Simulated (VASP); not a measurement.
# Sb (R-3m) in VASP: further runs

One crystal, Sb, is run at these levels: PBEsol; tasks: relaxation of the atoms.

Program: VASP 6.6.1. These are calculated values, not measurements. Logs are shortened: lines on timing, memory, paths and dates and some standing lists are left out, and cuts for length are marked.

## 1. The undisturbed crystal

The structure is trigonal, space group R-3m (No. 166). The conventional cell has a = 4.308 Å, b = 4.308 Å, c = 11.274 Å, α = 90.00°, β = 90.00°, γ = 120.00°. Sb (site symmetry 3m) has 3 Sb at 2.91 Å as nearest neighbours.

## 2. Relaxation of the atoms, PBEsol (a relaxed cell with its volume scaled by 0.98)

INCAR reads:

```
SYSTEM = Sb
PREC = Accurate
ENCUT = 520
EDIFF = 1E-7
ISMEAR = -1
SIGMA = 0.05
LREAL = .FALSE.
LASPH = .TRUE.
NELM = 100
ALGO = Fast
ISIF = 2
LWAVE = .FALSE.
LCHARG = .FALSE.
GGA = PS
IBRION = 2
NSW = 80
EDIFFG = -0.01
LEFG = .TRUE.
```

KPOINTS reads:

```
Automatic mesh
0
G
  9 9 9
  0 0 0
```

POSCAR reads:

```
Sb                                      
1.0
    2.1397418462      1.2353805309      3.7327777635
   -2.1397418462      1.2353805309      3.7327777635
    0.0000000000     -2.4707610619      3.7327777635
  Sb            
     2
Direct
     0.2351729108920509    0.2351729108920509    0.2351729108920509
     0.7648270891079492    0.7648270891079492    0.7648270891079492
```

Potentials or basis: VASP PAW PBE potentials, release 64 (Sb).

The run is started by

```bash
> cat potpaw_PBE.64/Sb/POTCAR > POTCAR
> mpirun -np 1 vasp_std > vasp.out
```

OUTCAR:

```text
SYSTEM = Sb
   PREC = Accurate
   ENCUT = 520
   EDIFF = 1E-7
   ISMEAR = -1
   LREAL = .FALSE.
   LASPH = .TRUE.
   NELM = 100
   ISIF = 2
   GGA = PS
   IBRION = 2
   NSW = 80
   EDIFFG = -0.01

 ion  position               nearest neighbor table
   1  0.235  0.235  0.235-   2 2.91   2 2.91   2 2.91   2 3.31   2 3.31   2 3.31
   2  0.765  0.765  0.765-   1 2.91   1 2.91   1 2.91   1 3.31   1 3.31   1 3.31

  LATTYP: Found a trigonal (rhomboedric) cell.
 ALAT       =     4.4764148664
 COS(alpha) =     0.5430253624

  Lattice vectors:

 A1 = (   2.1397418462,   1.2353805309,   3.7327777635)
 A2 = (  -2.1397418462,   1.2353805309,   3.7327777635)
 A3 = (   0.0000000000,  -2.4707610619,   3.7327777635)

Analysis of symmetry for initial positions (statically):
=====================================================================
 Subroutine PRICEL returns:
 Original cell was already a primitive cell.

 Routine SETGRP: Setting up the symmetry group for a
 trigonal (rhombohedral) supercell.

 Subroutine GETGRP returns: Found 12 space group operations
 (whereof 12 operations were pure point group operations)
 out of a pool of 12 trial point group operations.

The static configuration has the point symmetry D_3d.

Analysis of symmetry for dynamics (positions and initial velocities):
=====================================================================
 Subroutine PRICEL returns:
 Original cell was already a primitive cell.

 Routine SETGRP: Setting up the symmetry group for a
 trigonal (rhombohedral) supercell.

 Subroutine GETGRP returns: Found 12 space group operations
 (whereof 12 operations were pure point group operations)
 out of a pool of 12 trial point group operations.

The dynamic configuration has the point symmetry D_3d.

 Subroutine INISYM returns: Found 12 space group operations
 (whereof 12 operations are pure point group operations),
 and found     1 'primitive' translations

----------------------------------------------------------------------------------------

                                     Primitive cell

  volume of cell :      59.2032

  direct lattice vectors                    reciprocal lattice vectors
     2.139741846  1.235380531  3.732777764     0.233673048  0.134911197  0.089299003
    -2.139741846  1.235380531  3.732777764    -0.233673048  0.134911197  0.089299003
     0.000000000 -2.470761062  3.732777764     0.000000000 -0.269822395  0.089299003

  length of vectors
     4.476414866  4.476414866  4.476414866     0.284215476  0.284215476  0.284215476

  position of ions in fractional coordinates (direct lattice)
     0.235172911  0.235172911  0.235172911
     0.764827089  0.764827089  0.764827089

  ion indices of the primitive-cell ions
   primitive index   ion index
                 1           1
                 2           2

----------------------------------------------------------------------------------------

 KPOINTS: Automatic mesh

Automatic generation of k-mesh.
 Grid dimensions read from file:
 generate k-points for:    9    9    9

 Generating k-lattice:

  Cartesian coordinates                     Fractional coordinates (reciprocal lattice)
     0.025963672  0.014990133  0.009922111     0.111111111  0.000000000  0.000000000
    -0.025963672  0.014990133  0.009922111     0.000000000  0.111111111  0.000000000
     0.000000000 -0.029980266  0.009922111     0.000000000  0.000000000  0.111111111

  Length of vectors
     0.031579497  0.031579497  0.031579497

  Shift w.r.t. Gamma in fractional coordinates (k-lattice)
     0.000000000  0.000000000  0.000000000

 Subroutine IBZKPT returns following result:
 ===========================================

 Found     85 irreducible k-points:

 Following reciprocal coordinates:
            Coordinates               Weight
  0.000000  0.000000  0.000000      1.000000
  0.111111 -0.000000 -0.000000      6.000000
  0.222222  0.000000 -0.000000      6.000000
  0.333333 -0.000000 -0.000000      6.000000
  0.444444  0.000000 -0.000000      6.000000
  0.111111  0.111111  0.000000      6.000000
[... 16 lines left out ...]
 -0.333333  0.333333  0.000000      6.000000
  0.444444  0.444444  0.000000      6.000000
 [... further k-points ...]
   k-points           NKPTS =     85   k-points in BZ     NKDIM =     85   number of bands    NBANDS=      9
   number of dos      NEDOS =    301   number of ions     NIONS =      2
   total plane-waves  NPLWV =  46656
   dimension x,y,z NGX =    36 NGY =   36 NGZ =   36
   dimension x,y,z NGXF=    72 NGYF=   72 NGZF=   72
   ions per type =               2
   NGX,Y,Z   is equivalent  to a cutoff of  13.37, 13.37, 13.37 a.u.
   NGXF,Y,Z  is equivalent  to a cutoff of  26.74, 26.74, 26.74 a.u.
 SYSTEM =  Sb
   PREC   = accura    normal or accurate (medium, high low for compatibility)
   ISTART =      0    job   : 0-new  1-cont  2-samecut
   ICHARG =      2    charge: 1-file 2-atom 10-const
   ISPIN  =      1    spin polarized calculation?
   LNONCOLLINEAR =      F non collinear calculations
   LSORBIT =      F    spin-orbit coupling
   LASPH  =      T    aspherical Exc in radial PAW
   ENCUT  =  520.0 eV  38.22 Ry    6.18 a.u.   8.32  8.32  8.32*2*pi/ulx,y,z
   NELM   =    100;   NELMIN=  2; NELMDL= -5     # of ELM steps
   EDIFF  = 0.1E-06   stopping-criterion for ELM
   LREAL  =      F    real-space projection
   EDIFFG = -.1E-01   stopping-criterion for IOM
   NSW    =     80    number of steps for IOM
   IBRION =      2    ionic relax: 0-MD 1-quasi-New 2-CG
   NFREE  =      1    steps in history (QN), initial steepest desc. (CG)
   ISIF   =      2    stress and relaxation
   ISYM   =      2    0-nonsym 1-usesym 2-fastsym
   POTIM  = 0.5000    time-step for ionic-motion
   TEBEG  =    0.0;   TEEND  =   0.0 temperature during run
   PSTRESS=    0.0 pullay stress
   NELECT =      10.0000    total number of electrons
   NUPDOWN=      -1.0000    fix difference up-down
   EMIN   =  10.00;   EMAX   =-10.00  energy-range for DOS
   EFERMI =   0.00;   METHOD = LEGACY
   ISMEAR =    -1;   SIGMA  =   0.05  broadening in eV -4-tet -1-fermi 0-gaus
   EFERMI_NEDOS =   21; number of points for ismear=-14 and -15
   IALGO  =     68    algorithm
   IMIX   =      4    mixing-type and parameters
     AMIX     =   0.40;   BMIX     =  1.00
     AMIX_MAG =   1.60;   BMIX_MAG =  1.00
  volume/ion in A,a.u.               =      29.60       199.76
  Fermi-wavevector in a.u.,A,eV,Ry     =   0.904954  1.710114 11.142370  0.818941
  Thomas-Fermi vector in A             =   2.028463
   LORBIT       =      0    0 simple, 1 ext, 2 COOP (PROOUT), +10 PAW based schemes
   GGA     = PS    functional components
   LHFCALC =     F    Hartree Fock is set to
   AEXX    =    0.0000 exact exchange contribution
   IVDW    =     0    specifies the selected vdW correction
   LEPSILON=     F    determine dielectric tensor
   LRPA    =     F    only Hartree local field effects (RPA)
 conjugate gradient relaxation of ions
 non-spin polarized calculation
 RMM-DIIS sequential band-by-band and
  energy-cutoff  :      520.00
  volume of cell :       59.20
 maximum number of plane-waves:      1608
 NGX is ok and might be reduce to    36
   NGX = 17   NGY = 17   NGZ = 17

--------------------------------------- Ionic step        1  -------------------------------------------

 number of electron      10.0000000 magnetization

 Free energy of the ion-electron system (eV)
  ---------------------------------------------------
  ext. energy  EPLUGINS =         0.00000000
  ---------------------------------------------------
  free energy    TOTEN  =        -9.11792423 eV

  energy without entropy =       -9.11542903  energy(sigma->0) =       -9.11667663

------------------------ aborting loop because EDIFF is reached ----------------------------------------

  FORCE on cell =-STRESS in cart. coord.  units (eV):
  Direction    XX          YY          ZZ          XY          YZ          ZX
  --------------------------------------------------------------------------------------
  -------------------------------------------------------------------------------------
  Total        0.4521659      0.4521659      0.1230543      0.0000000     -0.0000000      0.0000000
  in kB       12.2366584     12.2366584      3.3301362      0.0000000     -0.0000000      0.0000000
  external PRESSURE =       9.2678177 kB  Pullay stress =       0.0000000 kB
[... 57 lines left out ...]
  energy  without entropy=       -9.1160277730  energy(sigma->0) =       -9.11735511

--------------------------------------- Ionic step        3  -------------------------------------------

 number of electron      10.0000000 magnetization

 Free energy of the ion-electron system (eV)
  ---------------------------------------------------
  ext. energy  EPLUGINS =         0.00000000
  ---------------------------------------------------
  free energy    TOTEN  =        -9.11905305 eV

  energy without entropy =       -9.11619695  energy(sigma->0) =       -9.11762500

 E-fermi :   7.3474     XC(G=0):  -9.7595

 val. band max:        7.3206615502   @ k =   0.4444   0.0000  -0.0000
 cond. band min:       7.3870193263   @ k =   0.3333   0.2222   0.2222
 fundamental gap:      0.0663577761
 Fermi energy:         7.3473936393

 k-point     1 :       0.0000    0.0000    0.0000
  band No.  band energies     occupation
      1      -5.4625      2.00000
      2       2.6477      2.00000
      3       5.1856      2.00000
      4       5.6186      2.00000
      5       5.6186      2.00000
      6       9.6881      0.00000
      7      10.1680      0.00000
      8      10.1680      0.00000
      9      12.3683      0.00000
[... 265 lines left out ...]
 k-point    24 :       0.4444    0.4444    0.0000
  band No.  band energies     occupation
      1      -3.1688      2.00000
      2      -0.4615      2.00000
      3       1.9150      2.00000
      4       3.5226      2.00000
      5       3.7264      2.00000
      6       8.9438      0.00000
      7      12.2992      0.00000
      8      12.7569      0.00000
      9      13.9770      0.00000

 [... further k-points ...]
[... 5 lines left out ...]
  --------------------------------------------------------------------------------------
  -------------------------------------------------------------------------------------
  Total        0.3348219      0.3348219     -0.0118197     -0.0000000      0.0000000      0.0000000
  in kB        9.0610572      9.0610572     -0.3198696     -0.0000000      0.0000000      0.0000000
  external PRESSURE =       5.9340816 kB  Pullay stress =       0.0000000 kB
[... 17 lines left out ...]
  FREE ENERGIE OF THE ION-ELECTRON SYSTEM (eV)
  ---------------------------------------------------
  free  energy   TOTEN  =        -9.1190530478 eV

  energy  without entropy=       -9.1161969548  energy(sigma->0) =       -9.11762500

 Electric field gradients (V/A^2)
---------------------------------------------------------------------
 ion       V_xx      V_yy      V_zz      V_xy      V_xz      V_yz
---------------------------------------------------------------------
   1      14.750    14.750   -29.501     0.000     0.000     0.000
   2      14.750    14.750   -29.501     0.000     0.000     0.000
---------------------------------------------------------------------

 Electric field gradients after diagonalization (V/A^2)
 (convention: |V_zz| > |V_xx| > |V_yy|)
----------------------------------------------------------------------
 ion       V_xx      V_yy      V_zz     asymmetry (V_yy - V_xx)/ V_zz
----------------------------------------------------------------------
   1      14.750    14.750   -29.501       0.000
   2      14.750    14.750   -29.501       0.000
----------------------------------------------------------------------

           NMR quadrupolar parameters

 Cq : quadrupolar parameter    Cq=e*Q*V_zz/h
 eta: asymmetry parameters     (V_yy - V_xx)/ V_zz
 Q  : nuclear electric quadrupole moment in mb (millibarn)
----------------------------------------------------------------------
 ion       Cq(MHz)       eta       Q (mb)
----------------------------------------------------------------------
   1      -0.071       0.000       1.000
   2      -0.071       0.000       1.000
----------------------------------------------------------------------

 reached required accuracy - stopping structural energy minimisation
```

Run time: 78 s. Hardware: 1 thread of Intel Xeon Platinum 8375C at 2.90GHz (Ice Lake), shared host; peak memory 0.23 GiB.

What came out:

```
Free energy               : -9.1191 eV
Energy gained by relaxing : 0.6 meV/atom
Ionic steps               : 3
Pressure after relaxing   : 0.6 GPa
Band gap on the k mesh    : none (metal or under the smearing width)
```

Step by step:
```
step  energy change (eV)  largest force (eV/Å)  pressure (GPa)
   1              0.0000                0.1004            0.93
   2             -0.0008                0.0566            0.79
   3             -0.0011                0.0003            0.59
```

Final structure:
```
Sb
1.0
     2.13974    1.23538    3.73278
    -2.13974    1.23538    3.73278
     0.00000   -2.47076    3.73278
Sb
2
Direct
  0.23620 0.23620 0.23620
  0.76380 0.76380 0.76380
```

Electric field gradients, principal values (V/Å²):
```
atom     Vxx     Vyy      Vzz
1 Sb  14.750  14.750  -29.501
2 Sb  14.750  14.750  -29.501
```

Caveat: the PAW data sets were made with another functional, which shifts forces and pressure a little. The run has no spin-orbit coupling, so splittings on Sb are missing.

(Part 1 of 2 ends here.)
